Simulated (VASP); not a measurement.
# Band-edge properties of CaC2, part 8 of 11

Wanted: where the band edges of CaC2 lie, how heavy the carriers are and how strain moves the gap. The start is a computed cell from the Materials Project.

VASP 6.6.1, plane waves and PAW; the level of theory is named at each step.

So far, least gap on mesh and path (eV): step 3 (bands on a dense mesh) 1.14; step 8 (bands on the mesh of the strain series) 1.14; step 10 (bands of the strained cell, strain hydrostatic -0.5 %) 1.09; step 12 (bands of the strained cell, strain hydrostatic 0.5 %) 1.19; step 14 (bands of the strained cell, strain along x -0.5 %) 1.12.

### Step 16. Bands of the strained cell, strain along x 0.5 %

Level of this step: PBEsol; plane waves and PAW (Ca_sv, C) (VASP).

File INCAR:

```
SYSTEM = CaC2
PREC = Accurate
ENCUT = 520
EDIFF = 1E-06
NELM = 100
ISMEAR = 0
SIGMA = 0.02
LREAL = .FALSE.
ALGO = Normal
GGA = PS
NBANDS = 22
LORBIT = 11
LWAVE = .FALSE.
LCHARG = .FALSE.
KPAR = 4
ISIF = 2
```

File POSCAR:

```
CaC2
1.0
   -1.9439704950      1.9342990000      3.2021110000
    1.9439704950     -1.9342990000      3.2021110000
    1.9439704950      1.9342990000     -3.2021110000
Ca C
1 2
Direct
    0.0000000000      0.0000000000      0.0000000000
    0.5986632771      0.5986632771      0.0000000000
    0.4013367229      0.4013367229      0.0000000000
```

File KPOINTS:

```
Automatic mesh
0
Gamma
10 10 10
0 0 0
```

File KPOINTS_OPT:

```
Line mode
16
Line-mode
Reciprocal
  0.00000000   0.00000000   0.00000000 GAMMA
 -0.34122512   0.34122512  -0.34122512 X

 -0.34122512   0.34122512  -0.34122512 X
 -0.18336478   0.18336478  -0.49908547 L

 -0.18336478   0.18336478  -0.49908547 L
  0.00000000   0.00000000  -0.50000000 T

  0.00000000   0.00000000  -0.50000000 T
 -0.25000000  -0.25000000  -0.25000000 W

 -0.25000000  -0.25000000  -0.25000000 W
 -0.50000000   0.00000000   0.00000000 R

 -0.50000000   0.00000000   0.00000000 R
 -0.65877488  -0.34122512   0.34122512 X1

 -0.65877488  -0.34122512   0.34122512 X1
 -0.50000000  -0.50000000   0.50000000 Z

 -0.50000000  -0.50000000   0.50000000 Z
  0.00000000   0.00000000   0.00000000 GAMMA

  0.00000000   0.00000000   0.00000000 GAMMA
  0.34213965  -0.34213965  -0.34213965 Y

  0.34213965  -0.34213965  -0.34213965 Y
  0.00000000  -0.50000000   0.00000000 S

  0.00000000  -0.50000000   0.00000000 S
 -0.25000000  -0.25000000  -0.25000000 W

  0.18336478  -0.18336478  -0.50091453 L1
  0.34213965  -0.34213965  -0.34213965 Y

 -0.34213965  -0.65786035   0.34213965 Y1
 -0.50000000  -0.50000000   0.50000000 Z
```

The projector-augmented-wave data sets are Ca_sv and C (PBE family, release 64).

Command:

```console
> mpirun -np 4 vasp_std
```

The program printed:

```text
[... set-up lines as in an earlier step ...]
 entering main loop
       N       E                     dE             d eps       ncg     rms          rms(c)
DAV:   1     0.116155616572E+03    0.11616E+03   -0.83905E+03  7524   0.777E+02
DAV:   2    -0.176601539013E+02   -0.13382E+03   -0.12637E+03  8796   0.217E+02
DAV:   3    -0.233781900588E+02   -0.57180E+01   -0.56609E+01  9240   0.429E+01
DAV:   4    -0.235750947050E+02   -0.19690E+00   -0.19671E+00 10582   0.681E+00
[...]
DAV:  11    -0.211570436391E+02   -0.11582E-03   -0.32249E-04  8460   0.977E-02    0.357E-02
DAV:  12    -0.211570130362E+02    0.30603E-04   -0.59215E-05  8478   0.410E-02    0.737E-03
DAV:  13    -0.211570135503E+02   -0.51404E-06   -0.43969E-06  8658   0.116E-02
   1 F= -.21157014E+02 E0= -.21157014E+02  d E =-.207569E-76
 Start KPOINTS_OPT (optional k-point list driver)
k-point batch [1-171\208]
       N       E                     dE             ncg
DAV:   1    -0.137551382092E+05   -0.10428E+06     7524
DAV:   2    -0.357257067730E+05   -0.21971E+05     8684
DAV:   3    -0.366276009352E+05   -0.90189E+03     9434
DAV:   4    -0.366589884186E+05   -0.31387E+02    10418
DAV:   5    -0.366591322451E+05   -0.14383E+00     9362
DAV:   6    -0.366591349283E+05   -0.26832E-02    10208
DAV:   7    -0.366591349657E+05   -0.37421E-04     8184
DAV:   8    -0.366591349670E+05   -0.12638E-05     5886
DAV:   9    -0.366591349671E+05   -0.14577E-06     5502
k-point batch [172-208\208]
       N       E                     dE             ncg
DAV:   1     0.690635933241E+05   -0.25757E+05     1628
DAV:   2     0.642358179210E+05   -0.48278E+04     1882
DAV:   3     0.640418218198E+05   -0.19400E+03     2046
DAV:   4     0.640358083393E+05   -0.60135E+01     2306
DAV:   5     0.640357798007E+05   -0.28539E-01     2094
DAV:   6     0.640357794361E+05   -0.36461E-03     2328
DAV:   7     0.640357794302E+05   -0.58970E-05     1744
DAV:   8     0.640357794299E+05   -0.21895E-06     1284
```

Wall time 79 s (4 MPI ranks of AMD EPYC 7R43, shared host); peak memory 1.4 GiB.

From OUTCAR (step 16):

```text
  Total       -0.6097091     -0.5042286     -0.7487294      0.0000000      0.0000000      0.0000000
  in kB      -20.2825992    -16.7736812    -24.9072517      0.0000000      0.0000000      0.0000000
  external PRESSURE =     -20.6545107 kB  Pullay stress =       0.0000000 kB

 POSITION                                       TOTAL-FORCE (eV/Angst)
 -----------------------------------------------------------------------------------
      0.00000      0.00000      0.00000        -0.000000     -0.000000      0.000000
      0.00000      0.00000      3.83397        -0.000000     -0.000000     -0.000181
      0.00000      0.00000      2.57025         0.000000      0.000000      0.000181
 -----------------------------------------------------------------------------------
    total drift:                                0.000000      0.000000     -0.000000

  FREE ENERGIE OF THE ION-ELECTRON SYSTEM (eV)
  ---------------------------------------------------
  free  energy   TOTEN  =       -21.1570135503 eV

  energy  without entropy=      -21.1570135503  energy(sigma->0) =      -21.15701355

[... 2 parts as in an earlier step ...]

[... 1 further part left out ...]
[key lines of the parts left out:]
E-fermi :   1.6364
```

The run ends at a pressure of -2.07 GPa, with forces up to 1.8e-4 eV/Å.

### Step 17. Strained cell, atoms relaxed

INCAR: that of step 16 with these lines changed.

```diff
@@ -10,3 +10,3 @@
 GGA = PS
-NBANDS = 22
+NBANDS = 15
 LORBIT = 11
@@ -15,2 +15,5 @@
 KPAR = 4
+IBRION = 2
+NSW = 30
 ISIF = 2
+EDIFFG = -0.003
```

File POSCAR:

```
CaC2
1.0
   -1.9342990000      1.9246275050      3.2021110000
    1.9342990000     -1.9246275050      3.2021110000
    1.9342990000      1.9246275050     -3.2021110000
Ca C
1 2
Direct
    0.0000000000      0.0000000000      0.0000000000
    0.5986632771      0.5986632771      0.0000000000
    0.4013367229      0.4013367229      0.0000000000
```

KPOINTS is that of step 16.

Command:

```console
> mpirun -np 4 vasp_std
```

The program printed:

```text
[... set-up lines as in an earlier step ...]
 entering main loop
       N       E                     dE             d eps       ncg     rms          rms(c)
DAV:   1     0.117205254926E+03    0.11721E+03   -0.89407E+03  5130   0.113E+03
DAV:   2    -0.173819184860E+02   -0.13459E+03   -0.12917E+03  6355   0.280E+02
DAV:   3    -0.232944406712E+02   -0.59125E+01   -0.58873E+01  6837   0.585E+01
DAV:   4    -0.235645502448E+02   -0.27011E+00   -0.27001E+00  8376   0.105E+01
[...]
DAV:  12    -0.211615703609E+02    0.57719E-04   -0.24180E-04  6404   0.108E-01    0.724E-03
DAV:  13    -0.211615723309E+02   -0.19701E-05   -0.19204E-05  7463   0.308E-02    0.481E-03
DAV:  14    -0.211615720767E+02    0.25421E-06   -0.51881E-07  4238   0.653E-03
   1 F= -.21161572E+02 E0= -.21161572E+02  d E =-.211616E+02
[...]
2 F= -.21161511E+02 E0= -.21161511E+02  d E =0.609255E-04
[...]
3 F= -.21161573E+02 E0= -.21161573E+02  d E =-.821293E-06
[...]
4 F= -.21161573E+02 E0= -.21161573E+02  d E =-.777936E-06
[...]
reached required accuracy - stopping structural energy minimisation
```

Elapsed: 63 s, on 4 MPI ranks; peak memory 0.95 GiB; 4.1 min of CPU time.

OUTCAR, selected parts (step 17):

```text
  Total       -0.4394720     -0.3333665     -0.7003844      0.0000000      0.0000000      0.0000000
  in kB      -14.7664152    -11.2012337    -23.5331656      0.0000000      0.0000000      0.0000000
  external PRESSURE =     -16.5002715 kB  Pullay stress =       0.0000000 kB

 POSITION                                       TOTAL-FORCE (eV/Angst)
 -----------------------------------------------------------------------------------
      0.00000     -0.00000      0.00000         0.000000     -0.000000      0.000000
      0.00000      0.00000      3.83389        -0.000000     -0.000000     -0.000686
      0.00000      0.00000      2.57033        -0.000000      0.000000      0.000686
 -----------------------------------------------------------------------------------
    total drift:                                0.000000      0.000000     -0.000000

  FREE ENERGIE OF THE ION-ELECTRON SYSTEM (eV)
  ---------------------------------------------------
  free  energy   TOTEN  =       -21.1615728547 eV

  energy  without entropy=      -21.1615728547  energy(sigma->0) =      -21.16157285

[... 2 parts as in an earlier step ...]

[... 2 further parts left out ...]
[key lines of the parts left out:]
E-fermi :   1.6619
```

### Step 18. Bands of the strained cell

INCAR: that of step 17 with these lines changed.

```diff
@@ -10,3 +10,3 @@
 GGA = PS
-NBANDS = 15
+NBANDS = 22
 LORBIT = 11
@@ -15,5 +15,2 @@
 KPAR = 4
-IBRION = 2
-NSW = 30
 ISIF = 2
-EDIFFG = -0.003
```

File POSCAR:

```
CaC2
1.0
   -1.9342990000      1.9246275050      3.2021110000
    1.9342990000     -1.9246275050      3.2021110000
    1.9342990000      1.9246275050     -3.2021110000
Ca C
1 2
Direct
    0.0000000000      0.0000000000      0.0000000000
    0.5986506517      0.5986506517      0.0000000000
    0.4013493483      0.4013493483      0.0000000000
```

KPOINTS is that of step 17.

File KPOINTS_OPT:

```
Line mode
16
Line-mode
Reciprocal
  0.00000000   0.00000000   0.00000000 GAMMA
 -0.34031515   0.34031515  -0.34031515 X

 -0.34031515   0.34031515  -0.34031515 X
 -0.18154028   0.18154028  -0.49909003 L

 -0.18154028   0.18154028  -0.49909003 L
  0.00000000   0.00000000  -0.50000000 T

  0.00000000   0.00000000  -0.50000000 T
 -0.25000000  -0.25000000  -0.25000000 W

 -0.25000000  -0.25000000  -0.25000000 W
 -0.50000000   0.00000000   0.00000000 R

 -0.50000000   0.00000000   0.00000000 R
 -0.65968485  -0.34031515   0.34031515 X1

 -0.65968485  -0.34031515   0.34031515 X1
 -0.50000000  -0.50000000   0.50000000 Z

 -0.50000000  -0.50000000   0.50000000 Z
  0.00000000   0.00000000   0.00000000 GAMMA

  0.00000000   0.00000000   0.00000000 GAMMA
  0.34122512  -0.34122512  -0.34122512 Y

  0.34122512  -0.34122512  -0.34122512 Y
  0.00000000  -0.50000000   0.00000000 S

  0.00000000  -0.50000000   0.00000000 S
 -0.25000000  -0.25000000  -0.25000000 W

  0.18154028  -0.18154028  -0.50090997 L1
  0.34122512  -0.34122512  -0.34122512 Y

 -0.34122512  -0.65877488   0.34122512 Y1
 -0.50000000  -0.50000000   0.50000000 Z
```

Command:

```console
> mpirun -np 4 vasp_std
```

The program printed:

```text
[... set-up lines as in an earlier step ...]
 entering main loop
       N       E                     dE             d eps       ncg     rms          rms(c)
DAV:   1     0.117073340332E+03    0.11707E+03   -0.84324E+03  7524   0.777E+02
DAV:   2    -0.176126072523E+02   -0.13469E+03   -0.12723E+03  8716   0.218E+02
DAV:   3    -0.233768847469E+02   -0.57643E+01   -0.57082E+01  9272   0.431E+01
DAV:   4    -0.235668500304E+02   -0.18997E+00   -0.18976E+00 10638   0.677E+00
[...]
DAV:  11    -0.211616057268E+02   -0.11454E-03   -0.32577E-04  8466   0.980E-02    0.366E-02
DAV:  12    -0.211615731418E+02    0.32585E-04   -0.62796E-05  8496   0.421E-02    0.747E-03
DAV:  13    -0.211615736886E+02   -0.54686E-06   -0.46219E-06  8562   0.118E-02
   1 F= -.21161574E+02 E0= -.21161574E+02  d E =-.217565E-11
 Start KPOINTS_OPT (optional k-point list driver)
k-point batch [1-171\208]
       N       E                     dE             ncg
DAV:   1    -0.132551239838E+05   -0.10480E+06     7524
DAV:   2    -0.355289922150E+05   -0.22274E+05     8682
DAV:   3    -0.364330413791E+05   -0.90405E+03     9446
DAV:   4    -0.364641357165E+05   -0.31094E+02    10522
DAV:   5    -0.364642921749E+05   -0.15646E+00     9350
DAV:   6    -0.364642948922E+05   -0.27173E-02    10182
DAV:   7    -0.364642949466E+05   -0.54371E-04     8260
DAV:   8    -0.364642949487E+05   -0.20874E-05     5854
DAV:   9    -0.364642949489E+05   -0.17597E-06     5604
k-point batch [172-208\208]
       N       E                     dE             ncg
DAV:   1     0.692433205457E+05   -0.26693E+05     1628
DAV:   2     0.644758904154E+05   -0.47674E+04     1902
DAV:   3     0.642856274919E+05   -0.19026E+03     2016
DAV:   4     0.642793973286E+05   -0.62302E+01     2352
DAV:   5     0.642793737240E+05   -0.23605E-01     2046
DAV:   6     0.642793734094E+05   -0.31461E-03     2310
DAV:   7     0.642793734050E+05   -0.43671E-05     1744
DAV:   8     0.642793734049E+05   -0.86380E-07     1318
```

Run time: 92 s. Hardware: 4 MPI ranks; peak memory 1.4 GiB.

Parts of OUTCAR (step 18):

```text
  Total       -0.4296389     -0.3235216     -0.6994220      0.0000000      0.0000000      0.0000000
  in kB      -14.4360207    -10.8704424    -23.5008302      0.0000000      0.0000000      0.0000000
  external PRESSURE =     -16.2690978 kB  Pullay stress =       0.0000000 kB

 POSITION                                       TOTAL-FORCE (eV/Angst)
 -----------------------------------------------------------------------------------
      0.00000      0.00000      0.00000         0.000000      0.000000      0.000000
      0.00000      0.00000      3.83389         0.000000      0.000000     -0.003420
      0.00000      0.00000      2.57033        -0.000000     -0.000000      0.003420
 -----------------------------------------------------------------------------------
    total drift:                                0.000000      0.000000     -0.000000

  FREE ENERGIE OF THE ION-ELECTRON SYSTEM (eV)
  ---------------------------------------------------
  free  energy   TOTEN  =       -21.1615736886 eV

  energy  without entropy=      -21.1615736886  energy(sigma->0) =      -21.16157369

[... 2 parts as in an earlier step ...]

[... 1 further part left out ...]
[key lines of the parts left out:]
E-fermi :   1.5326
```

The run ends at a pressure of -1.63 GPa, with forces up to 0.0034 eV/Å.

### Step 19. Strained cell, atoms relaxed

INCAR: that of step 18 with these lines changed.

```diff
@@ -10,3 +10,3 @@
 GGA = PS
-NBANDS = 22
+NBANDS = 15
 LORBIT = 11
@@ -15,2 +15,5 @@
 KPAR = 4
+IBRION = 2
+NSW = 30
 ISIF = 2
+EDIFFG = -0.003
```

File POSCAR:

```
CaC2
1.0
   -1.9342990000      1.9439704950      3.2021110000
    1.9342990000     -1.9439704950      3.2021110000
    1.9342990000      1.9439704950     -3.2021110000
Ca C
1 2
Direct
    0.0000000000      0.0000000000      0.0000000000
    0.5986632771      0.5986632771      0.0000000000
    0.4013367229      0.4013367229      0.0000000000
```

KPOINTS is that of step 18.

Command:

```console
> mpirun -np 4 vasp_std
```

The program printed:

```text
[... set-up lines as in an earlier step ...]
 entering main loop
       N       E                     dE             d eps       ncg     rms          rms(c)
DAV:   1     0.117086234516E+03    0.11709E+03   -0.89441E+03  5130   0.114E+03
DAV:   2    -0.174351028099E+02   -0.13452E+03   -0.12918E+03  6292   0.280E+02
DAV:   3    -0.233285929511E+02   -0.58935E+01   -0.58690E+01  7100   0.579E+01
DAV:   4    -0.235741700396E+02   -0.24558E+00   -0.24549E+00  8289   0.997E+00
[...]
DAV:  12    -0.211570114922E+02    0.56982E-04   -0.23424E-04  6418   0.106E-01    0.787E-03
DAV:  13    -0.211570133392E+02   -0.18470E-05   -0.19549E-05  7527   0.308E-02    0.473E-03
DAV:  14    -0.211570130916E+02    0.24765E-06   -0.53873E-07  4285   0.664E-03
   1 F= -.21157013E+02 E0= -.21157013E+02  d E =-.211570E+02
[...]
reached required accuracy - stopping structural energy minimisation
```

Wall time 38 s (4 MPI ranks); peak memory 0.91 GiB; 2.4 min of CPU time.

From OUTCAR (step 19):

```text
  Total       -0.5089024     -0.6143862     -0.7501381     -0.0000000      0.0000000      0.0000000
  in kB      -16.9291607    -20.4381870    -24.9541145     -0.0000000      0.0000000      0.0000000
  external PRESSURE =     -20.7738207 kB  Pullay stress =       0.0000000 kB

 POSITION                                       TOTAL-FORCE (eV/Angst)
 -----------------------------------------------------------------------------------
      0.00000      0.00000      0.00000         0.000000      0.000000     -0.000000
      0.00000      0.00000      3.83397         0.000000      0.000000      0.000368
      0.00000      0.00000      2.57025        -0.000000     -0.000000     -0.000368
 -----------------------------------------------------------------------------------
    total drift:                                0.000000      0.000000     -0.000000

  FREE ENERGIE OF THE ION-ELECTRON SYSTEM (eV)
  ---------------------------------------------------
  free  energy   TOTEN  =       -21.1570130916 eV

  energy  without entropy=      -21.1570130916  energy(sigma->0) =      -21.15701309

[... 2 parts as in an earlier step ...]

[... 2 further parts left out ...]
[key lines of the parts left out:]
E-fermi :   1.5595
```

(Continued in part 9 of 11.)

[Lines on the potential files, build, host, timing and source positions are cut from VASP's logs without a mark.]

[Logs are printed without paths, hosts, clocks, repeated set-up lines and the standing remarks that a program may print on its own settings, such as how far it seeks lower states.]

[Hosts, paths, dates, database ids (printed as entryN), source tags and the programs' standing remarks are cut or masked in the printed files.]

[In band tables of VASP the shares of atoms and orbitals are scaled to a sum of 1 inside the atoms' spheres.]
